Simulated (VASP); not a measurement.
# YbSn3 (Pm-3m) in VASP: single point with LDA

Aim: the single point of YbSn3 with LDA.

All numbers are computed with VASP 6.6.1; they aren't measurements. Logs are shortened: lines on timing, memory, paths and dates and some standing lists are left out, and cuts for length are marked.

### 1 The cell of the first run

It takes space group Pm-3m (No. 221, cubic). The conventional cell has a = 4.634 Å, b = 4.634 Å, c = 4.634 Å, α = 90.00°, β = 90.00°, γ = 90.00°. Sn (site symmetry 4/mmm) has 8 Sn at 3.28 Å and 4 Yb at 3.28 Å within 4.3 Å. Yb (site symmetry m-3m) has 12 Sn at 3.28 Å within 4.3 Å.

### 2 Single point, LDA

Contents of INCAR:

```
PREC = Accurate
ENCUT = 600
EDIFF = 1E-6
ISMEAR = -5
SIGMA = 0.1
LREAL = False
LASPH = True
NELM = 200
ALGO = Normal
ISIF = 2
LWAVE = False
LCHARG = True
GGA = CA
LELF = True
LVHAR = True
NBANDS = 41
GGA_COMPAT = False
LMAXMIX = 6
```

Contents of KPOINTS:

```
Automatic mesh
0
Gamma
  4 4 4
```

Contents of POSCAR:

```
YbSn3
1.0
    4.6340764800      0.0000000000      0.0000000000
    0.0000000000      4.6340764800      0.0000000000
    0.0000000000      0.0000000000      4.6340764800
Sn Yb
3 1
Direct
    0.0000000000      0.5000000000      0.5000000000
    0.5000000000      0.0000000000      0.5000000000
    0.5000000000      0.5000000000      0.0000000000
    0.0000000000      0.0000000000      0.0000000000
```

Potentials or basis: VASP PAW PBE potentials, release 64 (Sn_d, Yb).

Started as:

```
$ cat potpaw_PBE.64/Sn_d/POTCAR potpaw_PBE.64/Yb/POTCAR > POTCAR
$ mpirun -np 1 vasp_std > vasp.out
```

OUTCAR:

```text
PREC = Accurate
   ENCUT = 600
   EDIFF = 1E-6
   ISMEAR = -5
   LREAL = False
   LASPH = True
   NELM = 200
   ISIF = 2
   GGA = CA

 ion  position               nearest neighbor table
   1  0.000  0.500  0.500-   2 3.28   3 3.28   4 3.28   3 3.28   4 3.28   2 3.28   4 3.28   4 3.28
                             2 3.28   3 3.28   3 3.28   2 3.28
   2  0.500  0.000  0.500-   1 3.28   3 3.28   4 3.28   3 3.28   4 3.28   1 3.28   3 3.28   3 3.28
                             1 3.28   4 3.28   4 3.28   1 3.28
   3  0.500  0.500  0.000-   1 3.28   2 3.28   4 3.28   1 3.28   2 3.28   2 3.28   4 3.28   2 3.28
                             1 3.28   4 3.28   1 3.28   4 3.28
   4  0.000  0.000  0.000-   1 3.28   2 3.28   3 3.28   1 3.28   2 3.28   1 3.28   3 3.28   1 3.28
                             2 3.28   3 3.28   2 3.28   3 3.28

  LATTYP: Found a simple cubic cell.
 ALAT       =     4.6340764800

  Lattice vectors:

 A1 = (   4.6340764800,   0.0000000000,   0.0000000000)
 A2 = (   0.0000000000,   4.6340764800,   0.0000000000)
 A3 = (   0.0000000000,   0.0000000000,   4.6340764800)

Analysis of symmetry for initial positions (statically):
=====================================================================
 Subroutine PRICEL returns:
 Original cell was already a primitive cell.

 Routine SETGRP: Setting up the symmetry group for a
 simple cubic supercell.

 Subroutine GETGRP returns: Found 48 space group operations
 (whereof 48 operations were pure point group operations)
 out of a pool of 48 trial point group operations.

The static configuration has the point symmetry O_h .

Analysis of symmetry for dynamics (positions and initial velocities):
=====================================================================
 Subroutine PRICEL returns:
 Original cell was already a primitive cell.

 Routine SETGRP: Setting up the symmetry group for a
 simple cubic supercell.

 Subroutine GETGRP returns: Found 48 space group operations
 (whereof 48 operations were pure point group operations)
 out of a pool of 48 trial point group operations.

The dynamic configuration has the point symmetry O_h .

 Subroutine INISYM returns: Found 48 space group operations
 (whereof 48 operations are pure point group operations),
 and found     1 'primitive' translations

----------------------------------------------------------------------------------------

                                     Primitive cell

  volume of cell :      99.5152

  direct lattice vectors                    reciprocal lattice vectors
     4.634076480  0.000000000  0.000000000     0.215792727  0.000000000  0.000000000
     0.000000000  4.634076480  0.000000000     0.000000000  0.215792727  0.000000000
     0.000000000  0.000000000  4.634076480     0.000000000  0.000000000  0.215792727

  length of vectors
     4.634076480  4.634076480  4.634076480     0.215792727  0.215792727  0.215792727

  position of ions in fractional coordinates (direct lattice)
     0.000000000  0.500000000  0.500000000
     0.500000000  0.000000000  0.500000000
     0.500000000  0.500000000  0.000000000
     0.000000000  0.000000000  0.000000000

  ion indices of the primitive-cell ions
   primitive index   ion index
                 1           1
                 2           2
                 3           3
                 4           4

----------------------------------------------------------------------------------------

 KPOINTS: Automatic mesh

Automatic generation of k-mesh.
 Grid dimensions read from file:
 generate k-points for:    4    4    4

 Generating k-lattice:

  Cartesian coordinates                     Fractional coordinates (reciprocal lattice)
     0.053948182  0.000000000  0.000000000     0.250000000  0.000000000  0.000000000
     0.000000000  0.053948182  0.000000000     0.000000000  0.250000000  0.000000000
     0.000000000  0.000000000  0.053948182     0.000000000  0.000000000  0.250000000

  Length of vectors
     0.053948182  0.053948182  0.053948182

  Shift w.r.t. Gamma in fractional coordinates (k-lattice)
     0.000000000  0.000000000  0.000000000

 TETIRR: Found     30 inequivalent tetrahedra from      384

 Subroutine IBZKPT returns following result:
 ===========================================

 Found     10 irreducible k-points:

 Following reciprocal coordinates:
            Coordinates               Weight
  0.000000  0.000000  0.000000      1.000000
  0.250000  0.000000  0.000000      6.000000
  0.500000  0.000000  0.000000      3.000000
  0.250000  0.250000  0.000000     12.000000
  0.500000  0.250000  0.000000     12.000000
  0.500000  0.500000  0.000000      3.000000
  0.250000  0.250000  0.250000      8.000000
  0.500000  0.250000  0.250000     12.000000
  0.500000  0.500000  0.250000      6.000000
  0.500000  0.500000  0.500000      1.000000
   k-points           NKPTS =     10   k-points in BZ     NKDIM =     10   number of bands    NBANDS=     41
   number of dos      NEDOS =    301   number of ions     NIONS =      4
   total plane-waves  NPLWV =  64000
   dimension x,y,z NGX =    40 NGY =   40 NGZ =   40
   dimension x,y,z NGXF=    80 NGYF=   80 NGZF=   80
   ions per type =               3   1
   NGX,Y,Z   is equivalent  to a cutoff of  14.35, 14.35, 14.35 a.u.
   NGXF,Y,Z  is equivalent  to a cutoff of  28.70, 28.70, 28.70 a.u.
 SYSTEM =  unknown system
   PREC   = accura    normal or accurate (medium, high low for compatibility)
   ISTART =      0    job   : 0-new  1-cont  2-samecut
   ICHARG =      2    charge: 1-file 2-atom 10-const
   ISPIN  =      1    spin polarized calculation?
   LNONCOLLINEAR =      F non collinear calculations
   LSORBIT =      F    spin-orbit coupling
   LASPH  =      T    aspherical Exc in radial PAW
   ENCUT  =  600.0 eV  44.10 Ry    6.64 a.u.   9.26  9.26  9.26*2*pi/ulx,y,z
   NELM   =    200;   NELMIN=  2; NELMDL= -5     # of ELM steps
   EDIFF  = 0.1E-05   stopping-criterion for ELM
   LREAL  =      F    real-space projection
   EDIFFG = 0.1E-04   stopping-criterion for IOM
   NSW    =      0    number of steps for IOM
   IBRION =     -1    ionic relax: 0-MD 1-quasi-New 2-CG
   NFREE  =      0    steps in history (QN), initial steepest desc. (CG)
   ISIF   =      2    stress and relaxation
   ISYM   =      2    0-nonsym 1-usesym 2-fastsym
   POTIM  = 0.5000    time-step for ionic-motion
   TEBEG  =    0.0;   TEEND  =   0.0 temperature during run
   PSTRESS=    0.0 pullay stress
   NELECT =      66.0000    total number of electrons
   NUPDOWN=      -1.0000    fix difference up-down
   EMIN   =  10.00;   EMAX   =-10.00  energy-range for DOS
   EFERMI =   0.00;   METHOD = LEGACY
   ISMEAR =    -5;   SIGMA  =   0.10  broadening in eV -4-tet -1-fermi 0-gaus
   EFERMI_NEDOS =   21; number of points for ismear=-14 and -15
   IALGO  =     38    algorithm
   IMIX   =      4    mixing-type and parameters
     AMIX     =   0.40;   BMIX     =  1.00
     AMIX_MAG =   1.60;   BMIX_MAG =  1.00
  volume/ion in A,a.u.               =      24.88       167.89
  Fermi-wavevector in a.u.,A,eV,Ry     =   1.427665  2.697895 27.731762  2.038227
  Thomas-Fermi vector in A             =   2.547810
   LORBIT       =      0    0 simple, 1 ext, 2 COOP (PROOUT), +10 PAW based schemes
   GGA     = CA    functional components
   LHFCALC =     F    Hartree Fock is set to
   AEXX    =    0.0000 exact exchange contribution
   IVDW    =     0    specifies the selected vdW correction
   LEPSILON=     F    determine dielectric tensor
   LRPA    =     F    only Hartree local field effects (RPA)
 non-spin polarized calculation
 Fermi weights with tetrahedron method with Bloechl corrections
  energy-cutoff  :      600.00
  volume of cell :       99.52
 maximum number of plane-waves:      3362
 NGX is ok and might be reduce to    40
   NGX = 19   NGY = 19   NGZ = 19

 number of electron      65.9999964 magnetization

 Free energy of the ion-electron system (eV)
  ---------------------------------------------------
  ext. energy  EPLUGINS =         0.00000000
  ---------------------------------------------------
  free energy    TOTEN  =       -19.75815479 eV

  energy without entropy =      -19.75815479  energy(sigma->0) =      -19.75815479

 E-fermi :   7.4227     XC(G=0): -11.1585

 val. band max:        7.4104781934   @ k =   0.5000   0.0000   0.0000
 cond. band min:       7.2453553741   @ k =   0.5000   0.2500   0.0000
 fundamental gap:     -0.1651228193
 Fermi energy:         7.4226615391

 k-point     1 :       0.0000    0.0000    0.0000
  band No.  band energies     occupation
      1     -44.0503      2.00000
      2     -16.5762      2.00000
      3     -16.5762      2.00000
      4     -16.5762      2.00000
      5     -14.0854      2.00000
      6     -14.0854      2.00000
[... 33 lines left out ...]
     40      10.4260      0.00000
     41      10.4260      0.00000

 k-point     2 :       0.2500    0.0000    0.0000
  band No.  band energies     occupation
      1     -44.0502      2.00000
      2     -16.5947      2.00000
      3     -16.5813      2.00000
      4     -16.5813      2.00000
      5     -14.0801      2.00000
      6     -14.0506      2.00000
[... 33 lines left out ...]
     40      11.3026      0.00000
     41      11.3919      0.00000

 k-point     3 :       0.5000    0.0000    0.0000
  band No.  band energies     occupation
      1     -44.0501      2.00000
      2     -16.6131      2.00000
      3     -16.5862      2.00000
      4     -16.5862      2.00000
      5     -14.0745      2.00000
      6     -14.0036      2.00000
[... 33 lines left out ...]
     40      11.0806      0.00000
     41      14.3518      0.00000

 k-point     4 :       0.2500    0.2500    0.0000
  band No.  band energies     occupation
      1     -44.0501      2.00000
      2     -16.5994      2.00000
      3     -16.5907      2.00000
      4     -16.5859      2.00000
      5     -14.0472      2.00000
      6     -14.0425      2.00000
[... 209 lines left out ...]
     40      11.4909      0.00000
     41      12.6704      0.00000

 k-point     9 :       0.5000    0.5000    0.2500
  band No.  band energies     occupation
      1     -44.0498      2.00000
      2     -16.5994      2.00000
      3     -16.5994      2.00000
      4     -16.5947      2.00000
      5     -14.0067      2.00000
      6     -14.0067      2.00000
[... 33 lines left out ...]
     40      12.1065      0.00000
     41      13.3793      0.00000

 k-point    10 :       0.5000    0.5000    0.5000
  band No.  band energies     occupation
      1     -44.0497      2.00000
      2     -16.5945      2.00000
      3     -16.5945      2.00000
      4     -16.5945      2.00000
      5     -14.0188      2.00000
      6     -14.0188      2.00000
[... 33 lines left out ...]
     40      13.5915      0.00000
     41      13.6059      0.00000

------------------------ aborting loop because EDIFF is reached ----------------------------------------

  FORCE on cell =-STRESS in cart. coord.  units (eV):
  Direction    XX          YY          ZZ          XY          YZ          ZX
  --------------------------------------------------------------------------------------
  -------------------------------------------------------------------------------------
  Total       -1.7241242     -1.7241242     -1.7241242     -0.0000000     -0.0000000      0.0000000
  in kB      -27.7580866    -27.7580866    -27.7580866     -0.0000000     -0.0000000      0.0000000
  external PRESSURE =     -27.7580866 kB  Pullay stress =       0.0000000 kB

 VOLUME and BASIS-vectors are now :
 -----------------------------------------------------------------------------
  energy-cutoff  :      600.00
  volume of cell :       99.52
      direct lattice vectors                 reciprocal lattice vectors
     4.634076480  0.000000000  0.000000000     0.215792727  0.000000000  0.000000000
     0.000000000  4.634076480  0.000000000     0.000000000  0.215792727  0.000000000
     0.000000000  0.000000000  4.634076480     0.000000000  0.000000000  0.215792727

 POSITION                                       TOTAL-FORCE (eV/Angst)
 -----------------------------------------------------------------------------------
      0.00000      2.31704      2.31704         0.000000      0.000000      0.000000
      2.31704      0.00000      2.31704         0.000000      0.000000      0.000000
      2.31704      2.31704      0.00000         0.000000      0.000000      0.000000
      0.00000      0.00000      0.00000         0.000000      0.000000      0.000000
 -----------------------------------------------------------------------------------
    total drift:                               -0.000000     -0.000000     -0.000000

  FREE ENERGIE OF THE ION-ELECTRON SYSTEM (eV)
  ---------------------------------------------------
  free  energy   TOTEN  =       -19.7581547907 eV

  energy  without entropy=      -19.7581547907  energy(sigma->0) =      -19.75815479
```

Wall time 2.8 min (1 thread of Intel Xeon 8481C, shared host); peak memory 0.23 GiB.

What came out:

```
Free energy            : -19.7582 eV
Pressure               : -2.8 GPa
Band gap on the k mesh : zero (bands 33 and 34 overlap by 1.33 eV)
```

Caveat: the PAW data sets were made with another functional, which shifts forces and pressure a little; spin-orbit coupling is left out, which moves the levels of the heavy elements; tetrahedron occupations give inexact forces and stress in metals.
